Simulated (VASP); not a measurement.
# LiCu2P2 (I4/mmm) in VASP: single point with PBE+D3(BJ)

Aim: the single point of LiCu2P2 with PBE+D3(BJ).

All numbers are computed with VASP 6.6.1; they aren't measurements. Logs are shortened: lines on timing, memory, paths and dates and some standing lists are left out, and cuts for length are marked.

**1. The crystal as given**

The structure is tetragonal, space group I4/mmm (No. 139). Conventional cell: a = 3.814 Å, b = 3.814 Å, c = 9.441 Å, α = 90.00°, β = 90.00°, γ = 90.00°. Li (site symmetry 4/mmm) has 8 P at 2.90 Å and 8 Cu at 3.03 Å as nearest neighbours. Cu (site symmetry -4m2) is surrounded by 4 P at 2.31 Å. P (site symmetry 4mm) is surrounded by 1 P at 2.12 Å and 4 Cu at 2.31 Å.

The cell comes from a database or a generator and needn't be the stable form of this composition.

**2. Single point, PBE+D3(BJ)**

The input, INCAR:

```
PREC = Accurate
ENCUT = 520
EDIFF = 1E-7
ISMEAR = 0
SIGMA = 0.1
LREAL = F
LASPH = T
NELM = 100
ALGO = Fast
ISIF = 2
LWAVE = F
LCHARG = T
GGA = PE
IVDW = 12
LELF = T
LVHAR = T
NBANDS = 26
```

The input, KPOINTS:

```
regular mesh
0
Gamma
  14 14 14
```

The input, POSCAR:

```
LiCu2P2
1.0
   -1.9071933929      1.9071933929      4.7203186701
    1.9071933929     -1.9071933929      4.7203186701
    1.9071933929      1.9071933929     -4.7203186701
Li Cu P
1 2 2
Direct
    0.0000000000      0.0000000000      0.0000000000
    0.7500000000      0.2500000000      0.5000000000
    0.2500000000      0.7500000000      0.5000000000
    0.6123199349      0.6123199349      0.0000000000
    0.3876800651      0.3876800651      0.0000000000
```

Potentials or basis: VASP PAW PBE potentials, release 64 (Li_sv, Cu, P).

Run with:

```console
$ cat potpaw_PBE.64/Li_sv/POTCAR potpaw_PBE.64/Cu/POTCAR potpaw_PBE.64/P/POTCAR > POTCAR
$ mpirun -np 1 vasp_std > vasp.out
```

OUTCAR:

```text
PREC = Accurate
   ENCUT = 520
   EDIFF = 1E-7
   ISMEAR = 0
   LREAL = F
   LASPH = T
   NELM = 100
   ISIF = 2
   GGA = PE
   IVDW = 12
 IVDW          = 12

 ion  position               nearest neighbor table
   1  0.000  0.000  0.000-
   2  0.750  0.250  0.500-   5 2.31   4 2.31   5 2.31   4 2.31   3 2.70   3 2.70   3 2.70   3 2.70

   3  0.250  0.750  0.500-   5 2.31   4 2.31   5 2.31   4 2.31   2 2.70   2 2.70   2 2.70   2 2.70

   4  0.612  0.612  0.000-   5 2.12   2 2.31   3 2.31   2 2.31   3 2.31
   5  0.388  0.388  0.000-   4 2.12   3 2.31   2 2.31   3 2.31   2 2.31

  LATTYP: Found a body centered tetragonal cell.
 ALAT       =     3.8143867858
 C/A-ratio  =     2.4750078768

  Lattice vectors:

 A1 = (  -1.9071933929,   1.9071933929,   4.7203186701)
 A2 = (   1.9071933929,  -1.9071933929,   4.7203186701)
 A3 = (   1.9071933929,   1.9071933929,  -4.7203186701)

Analysis of symmetry for initial positions (statically):
=====================================================================
 Subroutine PRICEL returns:
 Original cell was already a primitive cell.

 Routine SETGRP: Setting up the symmetry group for a
 body centered tetragonal supercell.

 Subroutine GETGRP returns: Found 16 space group operations
 (whereof 16 operations were pure point group operations)
 out of a pool of 16 trial point group operations.

The static configuration has the point symmetry D_4h.

Analysis of symmetry for dynamics (positions and initial velocities):
=====================================================================
 Subroutine PRICEL returns:
 Original cell was already a primitive cell.

 Routine SETGRP: Setting up the symmetry group for a
 body centered tetragonal supercell.

 Subroutine GETGRP returns: Found 16 space group operations
 (whereof 16 operations were pure point group operations)
 out of a pool of 16 trial point group operations.

The dynamic configuration has the point symmetry D_4h.

 Subroutine INISYM returns: Found 16 space group operations
 (whereof 16 operations are pure point group operations),
 and found     1 'primitive' translations

----------------------------------------------------------------------------------------

                                     Primitive cell

  volume of cell :      68.6785

  direct lattice vectors                    reciprocal lattice vectors
    -1.907193393  1.907193393  4.720318670     0.000000000  0.262165338  0.105925052
     1.907193393 -1.907193393  4.720318670     0.262165338  0.000000000  0.105925052
     1.907193393  1.907193393 -4.720318670     0.262165338  0.262165338  0.000000000

  length of vectors
     5.436559723  5.436559723  5.436559723     0.282755691  0.282755691  0.370757776

  position of ions in fractional coordinates (direct lattice)
     0.000000000  0.000000000  0.000000000
     0.750000000  0.250000000  0.500000000
     0.250000000  0.750000000  0.500000000
     0.612319935  0.612319935  0.000000000
     0.387680065  0.387680065  0.000000000

  ion indices of the primitive-cell ions
   primitive index   ion index
                 1           1
                 2           2
                 3           3
                 4           4
                 5           5

----------------------------------------------------------------------------------------

 KPOINTS: regular mesh

Automatic generation of k-mesh.
 Grid dimensions read from file:
 generate k-points for:   14   14   14

 Generating k-lattice:

  Cartesian coordinates                     Fractional coordinates (reciprocal lattice)
     0.000000000  0.018726096  0.007566075     0.071428571  0.000000000  0.000000000
     0.018726096  0.000000000  0.007566075     0.000000000  0.071428571  0.000000000
     0.018726096  0.018726096  0.000000000     0.000000000  0.000000000  0.071428571

  Length of vectors
     0.020196835  0.020196835  0.026482698

  Shift w.r.t. Gamma in fractional coordinates (k-lattice)
     0.000000000  0.000000000  0.000000000

 Subroutine IBZKPT returns following result:
 ===========================================

 Found    244 irreducible k-points:

 Following reciprocal coordinates:
            Coordinates               Weight
  0.000000  0.000000  0.000000      1.000000
  0.071429  0.000000  0.000000      8.000000
  0.142857  0.000000  0.000000      8.000000
  0.214286 -0.000000  0.000000      8.000000
  0.285714  0.000000  0.000000      8.000000
  0.357143 -0.000000  0.000000      8.000000
[... 16 lines left out ...]
  0.214286  0.142857  0.000000     16.000000
  0.285714  0.142857 -0.000000     16.000000
 [... further k-points ...]
   k-points           NKPTS =    244   k-points in BZ     NKDIM =    244   number of bands    NBANDS=     26
   number of dos      NEDOS =    301   number of ions     NIONS =      5
   total plane-waves  NPLWV =  64000
   dimension x,y,z NGX =    40 NGY =   40 NGZ =   40
   dimension x,y,z NGXF=    80 NGYF=   80 NGZF=   80
   ions per type =               1   2   2
   NGX,Y,Z   is equivalent  to a cutoff of  12.23, 12.23, 12.23 a.u.
   NGXF,Y,Z  is equivalent  to a cutoff of  24.46, 24.46, 24.46 a.u.
 SYSTEM =  unknown system
   PREC   = accura    normal or accurate (medium, high low for compatibility)
   ISTART =      0    job   : 0-new  1-cont  2-samecut
   ICHARG =      2    charge: 1-file 2-atom 10-const
   ISPIN  =      1    spin polarized calculation?
   LNONCOLLINEAR =      F non collinear calculations
   LSORBIT =      F    spin-orbit coupling
   LASPH  =      T    aspherical Exc in radial PAW
   ENCUT  =  520.0 eV  38.22 Ry    6.18 a.u.  10.11 10.11 10.11*2*pi/ulx,y,z
   NELM   =    100;   NELMIN=  2; NELMDL= -5     # of ELM steps
   EDIFF  = 0.1E-06   stopping-criterion for ELM
   LREAL  =      F    real-space projection
   EDIFFG = 0.1E-05   stopping-criterion for IOM
   NSW    =      0    number of steps for IOM
   IBRION =     -1    ionic relax: 0-MD 1-quasi-New 2-CG
   NFREE  =      0    steps in history (QN), initial steepest desc. (CG)
   ISIF   =      2    stress and relaxation
   ISYM   =      2    0-nonsym 1-usesym 2-fastsym
   POTIM  = 0.5000    time-step for ionic-motion
   TEBEG  =    0.0;   TEEND  =   0.0 temperature during run
   PSTRESS=    0.0 pullay stress
   NELECT =      35.0000    total number of electrons
   NUPDOWN=      -1.0000    fix difference up-down
   EMIN   =  10.00;   EMAX   =-10.00  energy-range for DOS
   EFERMI =   0.00;   METHOD = LEGACY
   ISMEAR =     0;   SIGMA  =   0.10  broadening in eV -4-tet -1-fermi 0-gaus
   EFERMI_NEDOS =   21; number of points for ismear=-14 and -15
   IALGO  =     68    algorithm
   IMIX   =      4    mixing-type and parameters
     AMIX     =   0.40;   BMIX     =  1.00
     AMIX_MAG =   1.60;   BMIX_MAG =  1.00
  volume/ion in A,a.u.               =      13.74        92.69
  Fermi-wavevector in a.u.,A,eV,Ry     =   1.307647  2.471095 23.265162  1.709941
  Thomas-Fermi vector in A             =   2.438368
   LORBIT       =      0    0 simple, 1 ext, 2 COOP (PROOUT), +10 PAW based schemes
   GGA     = PE    functional components
   LHFCALC =     F    Hartree Fock is set to
   AEXX    =    0.0000 exact exchange contribution
   IVDW    =    12    specifies the selected vdW correction
   LEPSILON=     F    determine dielectric tensor
   LRPA    =     F    only Hartree local field effects (RPA)
 non-spin polarized calculation
 RMM-DIIS sequential band-by-band and
 Gauss-broadening in eV      SIGMA  =   0.10
  energy-cutoff  :      520.00
  volume of cell :       68.68
 maximum number of plane-waves:      1868
   NGX = 21   NGY = 21   NGZ = 21

 number of electron      35.0000010 magnetization

 Free energy of the ion-electron system (eV)
  ---------------------------------------------------
  ext. energy  EPLUGINS =         0.00000000
  ---------------------------------------------------
  free energy    TOTEN  =       -21.73539524 eV

  energy without entropy =      -21.73032533  energy(sigma->0) =      -21.73286029

 E-fermi :   7.2661     XC(G=0): -10.8344

 val. band max:        7.2494340051   @ k =   0.4286   0.1429   0.0000
 cond. band min:       7.2715979155   @ k =  -0.3571  -0.4286   0.1429
 fundamental gap:      0.0221639104
 Fermi energy:         7.2660787502

 k-point     1 :       0.0000    0.0000    0.0000
  band No.  band energies     occupation
      1     -39.7365      2.00000
      2      -6.7858      2.00000
      3      -2.5095      2.00000
      4      -0.4312      2.00000
      5       1.9707      2.00000
      6       1.9707      2.00000
[... 18 lines left out ...]
     25      14.7149      0.00000
     26      15.1027      0.00000

 k-point     2 :       0.0714    0.0000    0.0000
  band No.  band energies     occupation
      1     -39.7365      2.00000
      2      -6.7514      2.00000
      3      -2.5475      2.00000
      4      -0.3716      2.00000
      5       1.9335      2.00000
      6       1.9833      2.00000
[... 18 lines left out ...]
     25      14.6017      0.00000
     26      15.4451      0.00000

 k-point     3 :       0.1429    0.0000    0.0000
  band No.  band energies     occupation
      1     -39.7364      2.00000
      2      -6.6511      2.00000
      3      -2.6474      2.00000
      4      -0.2153      2.00000
      5       1.8254      2.00000
      6       2.0196      2.00000
[... 18 lines left out ...]
     25      14.4278      0.00000
     26      15.6050      0.00000

 k-point     4 :       0.2143   -0.0000    0.0000
  band No.  band energies     occupation
      1     -39.7363      2.00000
      2      -6.4956      2.00000
      3      -2.7815      2.00000
      4      -0.0130      2.00000
      5       1.6557      2.00000
      6       2.0763      2.00000
[... 18 lines left out ...]
     25      14.2771      0.00000
     26      15.8480      0.00000

 k-point     5 :       0.2857    0.0000    0.0000
  band No.  band energies     occupation
      1     -39.7362      2.00000
      2      -6.3047      2.00000
      3      -2.9267      2.00000
      4       0.1825      2.00000
      5       1.4327      2.00000
      6       2.1487      2.00000
[... 18 lines left out ...]
     25      14.4209      0.00000
     26      14.5837      0.00000

 k-point     6 :       0.3571   -0.0000    0.0000
  band No.  band energies     occupation
      1     -39.7362      2.00000
      2      -6.1108      2.00000
      3      -3.0643      2.00000
      4       0.3370      2.00000
      5       1.1700      2.00000
      6       2.2310      2.00000
[... 427 lines left out ...]
 k-point    21 :      -0.0714    0.0714    0.0000
  band No.  band energies     occupation
      1     -39.7365      2.00000
      2      -6.7297      2.00000
      3      -2.5056      2.00000
      4      -0.3827      2.00000
      5       1.9018      2.00000
      6       1.9799      2.00000
[... 18 lines left out ...]
     25      14.7884      0.00000
     26      14.8147      0.00000

 k-point    22 :       0.1429    0.1429    0.0000
  band No.  band energies     occupation
      1     -39.7363      2.00000
      2      -6.4744      2.00000
      3      -2.9350      2.00000
      4       0.1365      2.00000
      5       1.7635      2.00000
      6       2.0193      2.00000
[... 18 lines left out ...]
     25      14.3191      0.00000
     26      14.8902      0.00000

 k-point    23 :       0.2143    0.1429    0.0000
  band No.  band energies     occupation
      1     -39.7363      2.00000
      2      -6.3073      2.00000
      3      -3.0623      2.00000
      4       0.3476      2.00000
      5       1.6244      2.00000
      6       1.9993      2.00000
[... 18 lines left out ...]
     25      14.0333      0.00000
     26      14.2456      0.00000

 k-point    24 :       0.2857    0.1429   -0.0000
  band No.  band energies     occupation
      1     -39.7362      2.00000
      2      -6.1169      2.00000
      3      -3.1568      2.00000
      4       0.5335      2.00000
      5       1.3711      2.00000
      6       1.9526      2.00000
[... 18 lines left out ...]
     25      13.6038      0.00000
     26      14.8109      0.00000

 [... further k-points ...]

------------------------ aborting loop because EDIFF is reached ----------------------------------------

 Edisp (eV)   -2.19634

 E8    (eV) :    -0.8872

  FORCE on cell =-STRESS in cart. coord.  units (eV):
  Direction    XX          YY          ZZ          XY          YZ          ZX
  --------------------------------------------------------------------------------------
  -------------------------------------------------------------------------------------
  Total       0.09583     0.09583     0.02620     0.00000     0.00000     0.00000
  in kB       2.23555     2.23555     0.61111     0.00000     0.00000     0.00000
  external pressure =        1.69 kB  Pullay stress =        0.00 kB

 VOLUME and BASIS-vectors are now :
 -----------------------------------------------------------------------------
  energy-cutoff  :      520.00
  volume of cell :       68.68
      direct lattice vectors                 reciprocal lattice vectors
    -1.907193393  1.907193393  4.720318670     0.000000000  0.262165338  0.105925052
     1.907193393 -1.907193393  4.720318670     0.262165338  0.000000000  0.105925052
     1.907193393  1.907193393 -4.720318670     0.262165338  0.262165338  0.000000000

 POSITION                                       TOTAL-FORCE (eV/Angst)
 -----------------------------------------------------------------------------------
      0.00000      0.00000      0.00000         0.000000      0.000000      0.000000
      0.00000      1.90719      2.36016         0.000000      0.000000      0.000000
      1.90719      0.00000      2.36016         0.000000      0.000000     -0.000000
      0.00000      0.00000      5.78069        -0.000000     -0.000000     -0.086288
      0.00000      0.00000      3.65995        -0.000000     -0.000000      0.086288
 -----------------------------------------------------------------------------------
    total drift:                                0.000000     -0.000000     -0.000000

  FREE ENERGIE OF THE ION-ELECTRON SYSTEM (eV)
  ---------------------------------------------------
  free  energy   TOTEN  =       -23.9317336739 eV

  energy  without entropy=      -23.9266637638  energy(sigma->0) =      -23.92919872
```

Wall time 17 min (1 thread of AMD EPYC 9R45 (Zen 5), shared host); peak memory 0.5 GiB.

What came out:

* Free energy: -23.9317 eV
* Largest force: 0.086 eV/Å
* Band gap on the k mesh: none (metal or under the smearing width)
* Dispersion energy per atom: -0.439 eV

Forces in eV/Å, atoms in the order of the input:
```
Li   0.000  0.000  0.000
Cu   0.000  0.000  0.000
Cu   0.000  0.000  0.000
P    0.000  0.000 -0.086
P    0.000  0.000  0.086
```

Caveat: the cutoff is under 1.25 times the usual one of these potentials, so pressure, stress and relaxed cells hold a basis-set (Pulay) error; pairwise dispersion overbinds metals, which lowers pressure and volume.
